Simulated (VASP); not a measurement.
# Ga2Cu (P4/mmm) in VASP: single point with r2SCAN

Aim: the single point of Ga2Cu with r2SCAN.

Program: VASP 6.6.1. These are calculated values, not measurements. Logs are shortened: lines on timing, memory, paths and dates and some standing lists are left out, and cuts for length are marked.

## Step 1: The cell of the first run

It takes space group P4/mmm (No. 123, tetragonal). Conventional cell: a = 2.814 Å, b = 2.814 Å, c = 5.806 Å, α = 90.00°, β = 90.00°, γ = 90.00°. Ga (site symmetry 4mm) has 5 Ga at 2.38 to 2.81 Å and 4 Cu at 2.63 Å within 3.1 Å. Within 3.5 Å of Cu (site symmetry 4/mmm) lie 8 Ga at 2.63 Å and 4 Cu at 2.81 Å.

## Step 2: Single point, r2SCAN

File POSCAR:

```
Ga2Cu
1.0
    2.8139650000      0.0000000000      0.0000000000
    0.0000000000      2.8139650000      0.0000000000
    0.0000000000      0.0000000000      5.8059160000
Ga Cu
2 1
Direct
    0.5000000000      0.5000000000      0.2950000000
    0.5000000000      0.5000000000      0.7050000000
    0.0000000000      0.0000000000      0.0000000000
```

File INCAR.step1:

```
PREC = Accurate ; ENCUT = 520
ISMEAR = 1 ; SIGMA = 0.0446
LREAL = F ; LASPH = T
NELM = 60 ; NBANDS = 26
GGA = PE ; ALGO = Normal
EDIFF = 1E-4 ; LWAVE = T
LCHARG = F
```

File INCAR.step2:

```
PREC = Accurate ; ENCUT = 520
EDIFF = 1E-7 ; ISMEAR = 1
SIGMA = 0.0446 ; LREAL = F
LASPH = T ; NELM = 60
ALGO = Normal ; ISIF = 2
LWAVE = F ; LCHARG = F
METAGGA = R2SCAN ; LMIXTAU = T
NBANDS = 26 ; ISTART = 1
```

File KPOINTS:

```
Automatic mesh
0
Gamma
  9 9 5
```

Potentials or basis: VASP PAW PBE potentials, release 64 (Ga_d, Cu).

The run is started by

```console
cat potpaw_PBE.64/Ga_d/POTCAR potpaw_PBE.64/Cu/POTCAR > POTCAR
cp INCAR.step1 INCAR
mpirun -np 1 vasp_std > vasp.out
cp INCAR.step2 INCAR
mpirun -np 1 vasp_std > vasp.out
```

OUTCAR:

```text
PREC = Accurate
   ENCUT = 520
   EDIFF = 1E-7
   ISMEAR = 1
   LREAL = F
   LASPH = T
   NELM = 60
   ISIF = 2
   METAGGA = R2SCAN
   ISTART = 1

 ion  position               nearest neighbor table
   1  0.500  0.500  0.295-   2 2.38   3 2.63   3 2.63   3 2.63   3 2.63
   2  0.500  0.500  0.705-   1 2.38   3 2.63   3 2.63   3 2.63   3 2.63
   3  0.000  0.000  0.000-   1 2.63   2 2.63   1 2.63   2 2.63   1 2.63   2 2.63   1 2.63   2 2.63

  LATTYP: Found a simple tetragonal cell.
 ALAT       =     2.8139650000
 C/A-ratio  =     2.0632509644

  Lattice vectors:

 A1 = (   2.8139650000,   0.0000000000,   0.0000000000)
 A2 = (   0.0000000000,   2.8139650000,   0.0000000000)
 A3 = (   0.0000000000,   0.0000000000,   5.8059160000)

Analysis of symmetry for initial positions (statically):
=====================================================================
 Subroutine PRICEL returns:
 Original cell was already a primitive cell.

 Routine SETGRP: Setting up the symmetry group for a
 simple tetragonal supercell.

 Subroutine GETGRP returns: Found 16 space group operations
 (whereof 16 operations were pure point group operations)
 out of a pool of 16 trial point group operations.

The static configuration has the point symmetry D_4h.

Analysis of symmetry for dynamics (positions and initial velocities):
=====================================================================
 Subroutine PRICEL returns:
 Original cell was already a primitive cell.

 Routine SETGRP: Setting up the symmetry group for a
 simple tetragonal supercell.

 Subroutine GETGRP returns: Found 16 space group operations
 (whereof 16 operations were pure point group operations)
 out of a pool of 16 trial point group operations.

The dynamic configuration has the point symmetry D_4h.

 Subroutine INISYM returns: Found 16 space group operations
 (whereof 16 operations are pure point group operations),
 and found     1 'primitive' translations

----------------------------------------------------------------------------------------

                                     Primitive cell

  volume of cell :      45.9736

  direct lattice vectors                    reciprocal lattice vectors
     2.813965000  0.000000000  0.000000000     0.355370447  0.000000000  0.000000000
     0.000000000  2.813965000  0.000000000     0.000000000  0.355370447  0.000000000
     0.000000000  0.000000000  5.805916000     0.000000000  0.000000000  0.172238110

[... 84 lines left out ...]
   NELM   =     60;   NELMIN=  2; NELMDL=  0     # of ELM steps
   EDIFF  = 0.1E-06   stopping-criterion for ELM
   LREAL  =      F    real-space projection
   EDIFFG = 0.1E-05   stopping-criterion for IOM
   NSW    =      0    number of steps for IOM
   IBRION =     -1    ionic relax: 0-MD 1-quasi-New 2-CG
   NFREE  =      0    steps in history (QN), initial steepest desc. (CG)
   ISIF   =      2    stress and relaxation
   ISYM   =      2    0-nonsym 1-usesym 2-fastsym
   POTIM  = 0.5000    time-step for ionic-motion
   TEBEG  =    0.0;   TEEND  =   0.0 temperature during run
   PSTRESS=    0.0 pullay stress
   NELECT =      37.0000    total number of electrons
   NUPDOWN=      -1.0000    fix difference up-down
   EMIN   =  10.00;   EMAX   =-10.00  energy-range for DOS
   EFERMI =   0.00;   METHOD = LEGACY
   ISMEAR =     1;   SIGMA  =   0.04  broadening in eV -4-tet -1-fermi 0-gaus
   EFERMI_NEDOS =   21; number of points for ismear=-14 and -15
   IALGO  =     38    algorithm
   IMIX   =      4    mixing-type and parameters
     AMIX     =   0.40;   BMIX     =  1.00
     AMIX_MAG =   1.60;   BMIX_MAG =  1.00
  volume/ion in A,a.u.               =      15.32       103.41
  Fermi-wavevector in a.u.,A,eV,Ry     =   1.522788  2.877652 31.550310  2.318882
  Thomas-Fermi vector in A             =   2.631319
   LORBIT       =      0    0 simple, 1 ext, 2 COOP (PROOUT), +10 PAW based schemes
   METAGGA = R2SCAN    functional components
   LHFCALC =     F    Hartree Fock is set to
   AEXX    =    0.0000 exact exchange contribution
   IVDW    =     0    specifies the selected vdW correction
   LEPSILON=     F    determine dielectric tensor
   LRPA    =     F    only Hartree local field effects (RPA)
 non-spin polarized calculation
 Methfessel and Paxton  Order N= 1 SIGMA  =   0.04
  energy-cutoff  :      520.00
  volume of cell :       45.97
 maximum number of plane-waves:      1266
 NGX is ok and might be reduce to    24
   NGX = 11   NGY = 11   NGZ = 21

 number of electron      36.9999990 magnetization

 Free energy of the ion-electron system (eV)
  ---------------------------------------------------
  ext. energy  EPLUGINS =         0.00000000
  ---------------------------------------------------
  free energy    TOTEN  =       -33.89170557 eV

  energy without entropy =      -33.89133962  energy(sigma->0) =      -33.89158358

 E-fermi :   6.5840     XC(G=0): -12.9229

 val. band max:        6.5796303976   @ k =   0.2222   0.2222   0.4000
 cond. band min:       6.6198031422   @ k =   0.3333   0.1111   0.4000
 fundamental gap:      0.0401727446
 Fermi energy:         6.5839559678

 k-point     1 :       0.0000    0.0000    0.0000
  band No.  band energies     occupation
      1      -9.1940      2.00000
      2      -9.1051      2.00000
      3      -9.0422      2.00000
      4      -8.8313      2.00000
      5      -8.8313      2.00000
      6      -8.7184      2.00000
[... 685 lines left out ...]
     25      18.1372      0.00000
     26      18.8087      0.00000

 [... further k-points ...]

------------------------ aborting loop because EDIFF is reached ----------------------------------------

  FORCE on cell =-STRESS in cart. coord.  units (eV):
  Direction    XX          YY          ZZ          XY          YZ          ZX
  --------------------------------------------------------------------------------------
  -------------------------------------------------------------------------------------
  Total       -0.6133064     -0.6133064      0.2862212      0.0000000      0.0000000      0.0000000
  in kB      -21.3737134    -21.3737134      9.9747997      0.0000000      0.0000000      0.0000000
  external PRESSURE =     -10.9242090 kB  Pullay stress =       0.0000000 kB

 VOLUME and BASIS-vectors are now :
 -----------------------------------------------------------------------------
  energy-cutoff  :      520.00
  volume of cell :       45.97
      direct lattice vectors                 reciprocal lattice vectors
     2.813965000  0.000000000  0.000000000     0.355370447  0.000000000  0.000000000
     0.000000000  2.813965000  0.000000000     0.000000000  0.355370447  0.000000000
     0.000000000  0.000000000  5.805916000     0.000000000  0.000000000  0.172238110

 POSITION                                       TOTAL-FORCE (eV/Angst)
 -----------------------------------------------------------------------------------
      1.40698      1.40698      1.71275        -0.000000      0.000000     -0.981914
      1.40698      1.40698      4.09317         0.000000     -0.000000      0.981914
      0.00000      0.00000      0.00000        -0.000000     -0.000000      0.000000
 -----------------------------------------------------------------------------------
    total drift:                                0.000000     -0.000000      0.000000

  FREE ENERGIE OF THE ION-ELECTRON SYSTEM (eV)
  ---------------------------------------------------
  free  energy   TOTEN  =       -33.8917055652 eV

  energy  without entropy=      -33.8913396170  energy(sigma->0) =      -33.89158358
```

Run time: 4.4 min. Hardware: 1 thread of Intel Xeon 8259CL, shared host; peak memory 0.2 GiB.

What came out:

| Property | Result |
| --- | --- |
| Free energy | -33.8917 eV |
| Pressure | -1.1 GPa |
| Largest force | 0.982 eV/Å |
| Band gap on the k mesh | zero (an odd number of electrons rules out a gap without spin polarisation) |

Forces on the atoms (eV/Å):
```
Ga   0.000  0.000 -0.982
Ga   0.000  0.000  0.982
Cu   0.000  0.000  0.000
```

Caveat: the PAW data sets were made with another functional, which shifts forces and pressure a little.

The gap in the log of VASP goes by the Fermi energy; the results here count the filled bands.